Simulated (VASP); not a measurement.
## HfB2: pressure against volume scale, fitted and tested on a withheld row

System: HfB2, 1 Hf and 2 B in the cell, space group P6/mmm. From the study “HfB2: structure and properties in VASP”.

Method: r2SCAN with rVV10; plane waves and PAW (Hf_pv, B) (VASP 6.6.1). Settings shared by all rows: PAW datasets (Hf_pv, B), PAW release PBE 64, 10×10×8 k-mesh, ENCUT 420 eV, ISMEAR 0, SIGMA 0.05 eV. Spin-orbit coupling is left out, and with elements this heavy it would split and shift bands near the Fermi level. No search among competing phases was made, and a listed structure need not be the one stable at ambient conditions. All values are for a static lattice at zero temperature.

The table, with one value held back:

```tsv
volume scale	pressure (GPa)
0.94	?
0.96	11.73
0.98	5.58
1	0.01
1.02	-5.03
1.04	-9.61
1.06	-13.76
```

Q: Fit the rows given and predict the pressure at volume scale = 0.94.

**Law.** The bulk modulus is B = −dP/d ln V, and it changes with volume, so the pressure is fitted as a parabola in u = ln(V/1). In symbols, P = c0 + c1 u + c2 u², with pressure in GPa.

**Fit.** Least squares on 6 rows gives c0 = 0.021117, c1 = -265.827 and c2 = 506.837.

```tsv
volume scale	u	computed	fit	computed − fit
0.96	-0.040822	11.73	11.717	0.013
0.98	-0.020203	5.58	5.598	-0.018
1	0	0.01	0.021	-0.011
1.02	0.019803	-5.03	-5.044	0.014
1.04	0.039221	-9.61	-9.625	0.015
1.06	0.058269	-13.76	-13.747	-0.013
```

At V = 1, where u = 0, the slope gives B = −dP/d ln V = 266 GPa. The fit crosses zero pressure at u = 7.9e-5, V = 1.

Shape and fractional positions are held, so this modulus can lie above that of a cell free to relax.

**Prediction.** At volume scale = 0.94, u = -0.061875, so the law predicts 18.410 GPa. The computed value is 18.51 GPa, 0.100 above the prediction (0.5 % of it). The row lies beyond the fitted rows, so this is an extrapolation. The miss is 7.1 times the rms residual of the fit, 0.014.

Measured cost of this study's runs, whether or not they are used above (VASP, SCF, r2SCAN+rVV10, HfB2, 3 atoms, k-mesh 10×10×8, cutoff 420 eV): 7 runs, 33 to 45 s each, on 2 MPI ranks of AMD EPYC 7R13 (Zen 3), shared host.

[Lines on the potential files, build, host, timing and source positions are cut from VASP's logs without a mark.]

[Logs are printed without paths, hosts, clocks, repeated set-up lines and the standing remarks that a program may print on its own settings, such as how far it seeks lower states.]

[Hosts, paths, dates, database ids (printed as entryN), source tags and the programs' standing remarks are cut or masked in the printed files.]

[A measured line is paired with the nearest computed mode of its activity, which favours agreement.]

[In band tables of VASP the shares of atoms and orbitals are scaled to a sum of 1 inside the atoms' spheres.]
